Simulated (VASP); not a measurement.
# As2O3 (Fd-3m) in VASP: single point with PBEsol+D3(BJ)

Aim: the single point of As2O3 with PBEsol+D3(BJ).

Everything below comes from runs of VASP 6.6.1. Logs are shortened: lines on timing, memory, paths and dates and some standing lists are left out, and cuts for length are marked.

### 1 The cell of the first run

Symmetry: Fd-3m, No. 227, cubic system. Conventional cell: a = 11.073 Å, b = 11.073 Å, c = 11.073 Å, α = 90.00°, β = 90.00°, γ = 90.00°. Within 2.4 Å of As (site symmetry 3m) lie 3 O at 1.81 Å. O (site symmetry 2mm) has 2 As at 1.81 Å within 2.4 Å.

### 2 Single point, PBEsol+D3(BJ)

Contents of INCAR:

```
SYSTEM = As2O3
PREC = Accurate
ENCUT = 600
EDIFF = 1E-6
ISMEAR = 0
SIGMA = 0.02
LREAL = .False.
LASPH = .True.
NELM = 120
ALGO = Normal
ISIF = 2
LWAVE = .False.
LCHARG = .False.
GGA = PS
IVDW = 12
NBANDS = 72
GGA_COMPAT = .False.
```

Contents of KPOINTS:

```
Automatic mesh
0
Gamma
  4 4 4
  0 0 0
```

Contents of POSCAR:

```
As2O3
1.0
    0.0000000000      5.5367150000      5.5367150000
    5.5367150000      0.0000000000      5.5367150000
    5.5367150000      5.5367150000      0.0000000000
As O
8 12
Direct
    0.3962708218      0.3962708218      0.3962708218
    0.4388124653      0.8537291782      0.8537291782
    0.3962708218      0.3962708218      0.8111875347
    0.8537291782      0.4388124653      0.8537291782
    0.8111875347      0.3962708218      0.3962708218
    0.8537291782      0.8537291782      0.8537291782
    0.3962708218      0.8111875347      0.3962708218
    0.8537291782      0.8537291782      0.4388124653
    0.9265149265      0.5734850735      0.5734850735
    0.3234850735      0.6765149265      0.3234850735
    0.5734850735      0.9265149265      0.9265149265
    0.6765149265      0.3234850735      0.6765149265
    0.5734850735      0.9265149265      0.5734850735
    0.3234850735      0.3234850735      0.6765149265
    0.9265149265      0.5734850735      0.9265149265
    0.6765149265      0.6765149265      0.3234850735
    0.3234850735      0.6765149265      0.6765149265
    0.5734850735      0.5734850735      0.9265149265
    0.6765149265      0.3234850735      0.3234850735
    0.9265149265      0.9265149265      0.5734850735
```

Potentials or basis: VASP PAW PBE potentials, release 64 (As, O).

Run with:

```console
cat potpaw_PBE.64/As/POTCAR potpaw_PBE.64/O/POTCAR > POTCAR
mpirun -np 1 vasp_std > vasp.out
```

OUTCAR:

```text
SYSTEM = As2O3
   PREC = Accurate
   ENCUT = 600
   EDIFF = 1E-6
   ISMEAR = 0
   LREAL = .False.
   LASPH = .True.
   NELM = 120
   ISIF = 2
   GGA = PS
   IVDW = 12
 IVDW          = 12

 ion  position               nearest neighbor table
   1  0.396  0.396  0.396-  10 1.81  14 1.81  19 1.81
   2  0.439  0.854  0.854-  13 1.81  18 1.81  11 1.81
   3  0.396  0.396  0.811-  12 1.81  17 1.81  14 1.81
   4  0.854  0.439  0.854-   9 1.81  18 1.81  15 1.81
   5  0.811  0.396  0.396-  12 1.81  16 1.81  19 1.81
   6  0.854  0.854  0.854-  11 1.81  15 1.81  20 1.81
   7  0.396  0.811  0.396-  16 1.81  17 1.81  10 1.81
   8  0.854  0.854  0.439-   9 1.81  13 1.81  20 1.81
   9  0.927  0.573  0.573-   4 1.81   8 1.81
  10  0.323  0.677  0.323-   1 1.81   7 1.81
  11  0.573  0.927  0.927-   6 1.81   2 1.81
  12  0.677  0.323  0.677-   3 1.81   5 1.81
  13  0.573  0.927  0.573-   2 1.81   8 1.81
  14  0.323  0.323  0.677-   1 1.81   3 1.81
  15  0.927  0.573  0.927-   6 1.81   4 1.81
  16  0.677  0.677  0.323-   5 1.81   7 1.81
  17  0.323  0.677  0.677-   3 1.81   7 1.81
  18  0.573  0.573  0.927-   2 1.81   4 1.81
  19  0.677  0.323  0.323-   1 1.81   5 1.81
  20  0.927  0.927  0.573-   6 1.81   8 1.81

  LATTYP: Found a face centered cubic cell.
 ALAT       =    11.0734300000

  Lattice vectors:

 A1 = (   0.0000000000,   5.5367150000,   5.5367150000)
 A2 = (   5.5367150000,   0.0000000000,   5.5367150000)
 A3 = (   5.5367150000,   5.5367150000,   0.0000000000)

Analysis of symmetry for initial positions (statically):
=====================================================================
 Subroutine PRICEL returns:
 Original cell was already a primitive cell.

 Routine SETGRP: Setting up the symmetry group for a
 face centered cubic supercell.

 Subroutine GETGRP returns: Found 48 space group operations
 (whereof 24 operations were pure point group operations)
 out of a pool of 48 trial point group operations.

The static configuration has the point symmetry T_d .
 The point group associated with its full space group is O_h .

Analysis of symmetry for dynamics (positions and initial velocities):
=====================================================================
 Subroutine PRICEL returns:
 Original cell was already a primitive cell.

 Routine SETGRP: Setting up the symmetry group for a
 face centered cubic supercell.

 Subroutine GETGRP returns: Found 48 space group operations
 (whereof 24 operations were pure point group operations)
 out of a pool of 48 trial point group operations.

The dynamic configuration has the point symmetry T_d .
 The point group associated with its full space group is O_h .

 Subroutine INISYM returns: Found 48 space group operations
 (whereof 24 operations are pure point group operations),
 and found     1 'primitive' translations

----------------------------------------------------------------------------------------

                                     Primitive cell

  volume of cell :     339.4584

  direct lattice vectors                    reciprocal lattice vectors
     0.000000000  5.536715000  5.536715000    -0.090306256  0.090306256  0.090306256
     5.536715000  0.000000000  5.536715000     0.090306256 -0.090306256  0.090306256
     5.536715000  5.536715000  0.000000000     0.090306256  0.090306256 -0.090306256

  length of vectors
     7.830097444  7.830097444  7.830097444     0.156415023  0.156415023  0.156415023

  position of ions in fractional coordinates (direct lattice)
     0.396270822  0.396270822  0.396270822
     0.438812465  0.853729178  0.853729178
     0.396270822  0.396270822  0.811187535
     0.853729178  0.438812465  0.853729178
     0.811187535  0.396270822  0.396270822
     0.853729178  0.853729178  0.853729178
[... 12 lines left out ...]
     0.676514926  0.323485074  0.323485074
     0.926514926  0.926514926  0.573485074

  ion indices of the primitive-cell ions
   primitive index   ion index
                 1           1
                 2           2
                 3           3
                 4           4
                 5           5
                 6           6
[... 12 lines left out ...]
                19          19
                20          20

----------------------------------------------------------------------------------------

 KPOINTS: Automatic mesh

Automatic generation of k-mesh.
 Grid dimensions read from file:
 generate k-points for:    4    4    4

 Generating k-lattice:

  Cartesian coordinates                     Fractional coordinates (reciprocal lattice)
    -0.022576564  0.022576564  0.022576564     0.250000000  0.000000000  0.000000000
     0.022576564 -0.022576564  0.022576564     0.000000000  0.250000000  0.000000000
     0.022576564  0.022576564 -0.022576564     0.000000000  0.000000000  0.250000000

  Length of vectors
     0.039103756  0.039103756  0.039103756

  Shift w.r.t. Gamma in fractional coordinates (k-lattice)
     0.000000000  0.000000000  0.000000000

 Subroutine IBZKPT returns following result:
 ===========================================

 Found      8 irreducible k-points:

 Following reciprocal coordinates:
            Coordinates               Weight
  0.000000  0.000000  0.000000      1.000000
  0.250000  0.000000  0.000000      8.000000
  0.500000  0.000000  0.000000      4.000000
  0.250000  0.250000  0.000000      6.000000
  0.500000  0.250000  0.000000     24.000000
 -0.250000  0.250000  0.000000     12.000000
  0.500000  0.500000  0.000000      3.000000
 -0.250000  0.500000  0.250000      6.000000
   k-points           NKPTS =      8   k-points in BZ     NKDIM =      8   number of bands    NBANDS=     72
   number of dos      NEDOS =    301   number of ions     NIONS =     20
   total plane-waves  NPLWV = 262144
   dimension x,y,z NGX =    64 NGY =   64 NGZ =   64
   dimension x,y,z NGXF=   128 NGYF=  128 NGZF=  128
   ions per type =               8  12
   NGX,Y,Z   is equivalent  to a cutoff of  13.59, 13.59, 13.59 a.u.
   NGXF,Y,Z  is equivalent  to a cutoff of  27.18, 27.18, 27.18 a.u.
 SYSTEM =  As2O3
   PREC   = accura    normal or accurate (medium, high low for compatibility)
   ISTART =      0    job   : 0-new  1-cont  2-samecut
   ICHARG =      2    charge: 1-file 2-atom 10-const
   ISPIN  =      1    spin polarized calculation?
   LNONCOLLINEAR =      F non collinear calculations
   LSORBIT =      F    spin-orbit coupling
   LASPH  =      T    aspherical Exc in radial PAW
   ENCUT  =  600.0 eV  44.10 Ry    6.64 a.u.  15.64 15.64 15.64*2*pi/ulx,y,z
   NELM   =    120;   NELMIN=  2; NELMDL= -5     # of ELM steps
   EDIFF  = 0.1E-05   stopping-criterion for ELM
   LREAL  =      F    real-space projection
   EDIFFG = 0.1E-04   stopping-criterion for IOM
   NSW    =      0    number of steps for IOM
   IBRION =     -1    ionic relax: 0-MD 1-quasi-New 2-CG
   NFREE  =      0    steps in history (QN), initial steepest desc. (CG)
   ISIF   =      2    stress and relaxation
   ISYM   =      2    0-nonsym 1-usesym 2-fastsym
   POTIM  = 0.5000    time-step for ionic-motion
   TEBEG  =    0.0;   TEEND  =   0.0 temperature during run
   PSTRESS=    0.0 pullay stress
   NELECT =     112.0000    total number of electrons
   NUPDOWN=      -1.0000    fix difference up-down
   EMIN   =  10.00;   EMAX   =-10.00  energy-range for DOS
   EFERMI =   0.00;   METHOD = LEGACY
   ISMEAR =     0;   SIGMA  =   0.02  broadening in eV -4-tet -1-fermi 0-gaus
   EFERMI_NEDOS =   21; number of points for ismear=-14 and -15
   IALGO  =     38    algorithm
   IMIX   =      4    mixing-type and parameters
     AMIX     =   0.40;   BMIX     =  1.00
     AMIX_MAG =   1.60;   BMIX_MAG =  1.00
  volume/ion in A,a.u.               =      16.97       114.54
  Fermi-wavevector in a.u.,A,eV,Ry     =   1.131233  2.137720 17.411209  1.279688
  Thomas-Fermi vector in A             =   2.267931
   LORBIT       =      0    0 simple, 1 ext, 2 COOP (PROOUT), +10 PAW based schemes
   GGA     = PS    functional components
   LHFCALC =     F    Hartree Fock is set to
   AEXX    =    0.0000 exact exchange contribution
   IVDW    =    12    specifies the selected vdW correction
   LEPSILON=     F    determine dielectric tensor
   LRPA    =     F    only Hartree local field effects (RPA)
 non-spin polarized calculation
 Gauss-broadening in eV      SIGMA  =   0.02
  energy-cutoff  :      600.00
  volume of cell :      339.46
 maximum number of plane-waves:     11358
 NGX is ok and might be reduce to    64
   NGX = 31   NGY = 31   NGZ = 31

 number of electron     111.9999980 magnetization

 Free energy of the ion-electron system (eV)
  ---------------------------------------------------
  ext. energy  EPLUGINS =         0.00000000
  ---------------------------------------------------
  free energy    TOTEN  =      -127.41127452 eV

  energy without entropy =     -127.41127452  energy(sigma->0) =     -127.41127452

 E-fermi :   0.5693     XC(G=0):  -8.8488

 val. band max:        0.4312586738   @ k =   0.5000   0.5000   0.0000
 cond. band min:       4.5055806438   @ k =   0.0000   0.0000   0.0000
 fundamental gap:      4.0743219700
 Fermi energy:         0.5692722101

 k-point     1 :       0.0000    0.0000    0.0000
  band No.  band energies     occupation
      1     -19.2640      2.00000
      2     -18.7787      2.00000
      3     -17.6087      2.00000
      4     -17.6087      2.00000
      5     -17.6087      2.00000
      6     -17.5784      2.00000
[... 60 lines left out ...]
     67       6.8983      0.00000
     68       6.8983      0.00000

 k-point     2 :       0.2500    0.0000    0.0000
  band No.  band energies     occupation
      1     -19.2196      2.00000
      2     -18.8388      2.00000
      3     -17.7081      2.00000
      4     -17.6508      2.00000
      5     -17.6508      2.00000
      6     -17.5418      2.00000
[... 60 lines left out ...]
     67       6.8796      0.00000
     68       7.2477      0.00000

 k-point     3 :       0.5000    0.0000    0.0000
  band No.  band energies     occupation
      1     -19.1554      2.00000
      2     -18.9186      2.00000
      3     -17.7482      2.00000
      4     -17.6739      2.00000
      5     -17.6739      2.00000
      6     -17.5241      2.00000
[... 60 lines left out ...]
     67       7.2971      0.00000
     68       7.3643      0.00000

 k-point     4 :       0.2500    0.2500    0.0000
  band No.  band energies     occupation
      1     -19.2019      2.00000
      2     -18.8615      2.00000
      3     -17.7108      2.00000
      4     -17.7108      2.00000
      5     -17.6039      2.00000
      6     -17.5814      2.00000
[... 60 lines left out ...]
     67       6.9792      0.00000
     68       7.3491      0.00000

 k-point     5 :       0.5000    0.2500    0.0000
  band No.  band energies     occupation
      1     -19.1233      2.00000
      2     -18.9550      2.00000
      3     -17.7674      2.00000
      4     -17.7240      2.00000
      5     -17.6227      2.00000
      6     -17.5490      2.00000
[... 60 lines left out ...]
     67       7.2499      0.00000
     68       7.4161      0.00000

 k-point     6 :      -0.2500    0.2500    0.0000
  band No.  band energies     occupation
      1     -19.1562      2.00000
      2     -18.9173      2.00000
      3     -17.7646      2.00000
      4     -17.6749      2.00000
      5     -17.6644      2.00000
      6     -17.5227      2.00000
[... 60 lines left out ...]
     67       7.2513      0.00000
     68       7.4597      0.00000

 k-point     7 :       0.5000    0.5000    0.0000
  band No.  band energies     occupation
      1     -19.0415      2.00000
      2     -19.0415      2.00000
      3     -17.7575      2.00000
      4     -17.7575      2.00000
      5     -17.5921      2.00000
      6     -17.5921      2.00000
[... 60 lines left out ...]
     67       7.2499      0.00000
     68       7.2499      0.00000

 k-point     8 :      -0.2500    0.5000    0.2500
  band No.  band energies     occupation
      1     -19.0414      2.00000
      2     -19.0414      2.00000
      3     -17.7641      2.00000
      4     -17.7641      2.00000
      5     -17.5765      2.00000
      6     -17.5765      2.00000
[... 60 lines left out ...]
     67       7.2973      0.00000
     68       7.2973      0.00000
 [bands above 68 left out]

------------------------ aborting loop because EDIFF is reached ----------------------------------------

 Edisp (eV)   -2.61390

 E8    (eV) :    -1.5342

  FORCE on cell =-STRESS in cart. coord.  units (eV):
  Direction    XX          YY          ZZ          XY          YZ          ZX
  --------------------------------------------------------------------------------------
  -------------------------------------------------------------------------------------
  Total      -0.34934    -0.34934    -0.34934     0.00000    -0.00000    -0.00000
  in kB      -1.64882    -1.64882    -1.64882     0.00000    -0.00000    -0.00000
  external pressure =       -1.65 kB  Pullay stress =        0.00 kB

 VOLUME and BASIS-vectors are now :
 -----------------------------------------------------------------------------
  energy-cutoff  :      600.00
  volume of cell :      339.46
      direct lattice vectors                 reciprocal lattice vectors
     0.000000000  5.536715000  5.536715000    -0.090306256  0.090306256  0.090306256
     5.536715000  0.000000000  5.536715000     0.090306256 -0.090306256  0.090306256
     5.536715000  5.536715000  0.000000000     0.090306256  0.090306256 -0.090306256

 POSITION                                       TOTAL-FORCE (eV/Angst)
 -----------------------------------------------------------------------------------
      4.38808      4.38808      4.38808        -0.209575     -0.209575     -0.209575
      9.45371      7.15643      7.15643         0.209575     -0.209575     -0.209575
      6.68535      6.68535      4.38808         0.209575      0.209575     -0.209575
      7.15643      9.45371      7.15643        -0.209575      0.209575     -0.209575
      4.38808      6.68535      6.68535        -0.209575      0.209575      0.209575
      9.45371      9.45371      9.45371         0.209575      0.209575      0.209575
[... 12 lines left out ...]
      3.58209      5.53672      5.53672        -0.112378      0.000000      0.000000
      8.30507      8.30507     10.25970         0.000000      0.000000      0.112378
 -----------------------------------------------------------------------------------
    total drift:                               -0.000003     -0.000003     -0.000003

  FREE ENERGIE OF THE ION-ELECTRON SYSTEM (eV)
  ---------------------------------------------------
  free  energy   TOTEN  =      -130.0251712853 eV

  energy  without entropy=     -130.0251712853  energy(sigma->0) =     -130.02517129
```

It took 13 min on 1 thread of Intel Xeon 8259CL, shared host; peak memory 0.65 GiB.

What came out:

```
Free energy                : -130.0252 eV
Pressure                   : -0.2 GPa
Largest force              : 0.363 eV/Å
Band gap on the k mesh     : 4.07 eV (least direct gap 4.13 eV)
Dispersion energy per atom : -0.131 eV
```

Forces on the atoms (eV/Å):
```
As  -0.210 -0.210 -0.210
As   0.210 -0.210 -0.210
As   0.210  0.210 -0.210
As  -0.210  0.210 -0.210
As  -0.210  0.210  0.210
As   0.210  0.210  0.210
As   0.210 -0.210  0.210
As  -0.210 -0.210  0.210
O   -0.112  0.000  0.000
O    0.000 -0.112  0.000
O    0.112  0.000  0.000
O    0.000  0.112  0.000
O    0.000 -0.112  0.000
O    0.000  0.000 -0.112
O    0.000  0.112  0.000
O    0.000  0.000  0.112
O    0.112  0.000  0.000
O    0.000  0.000 -0.112
O   -0.112  0.000  0.000
O    0.000  0.000  0.112
```

Caveat: the PAW data sets were made with another functional, which shifts forces and pressure a little. A k mesh can miss the band edges.
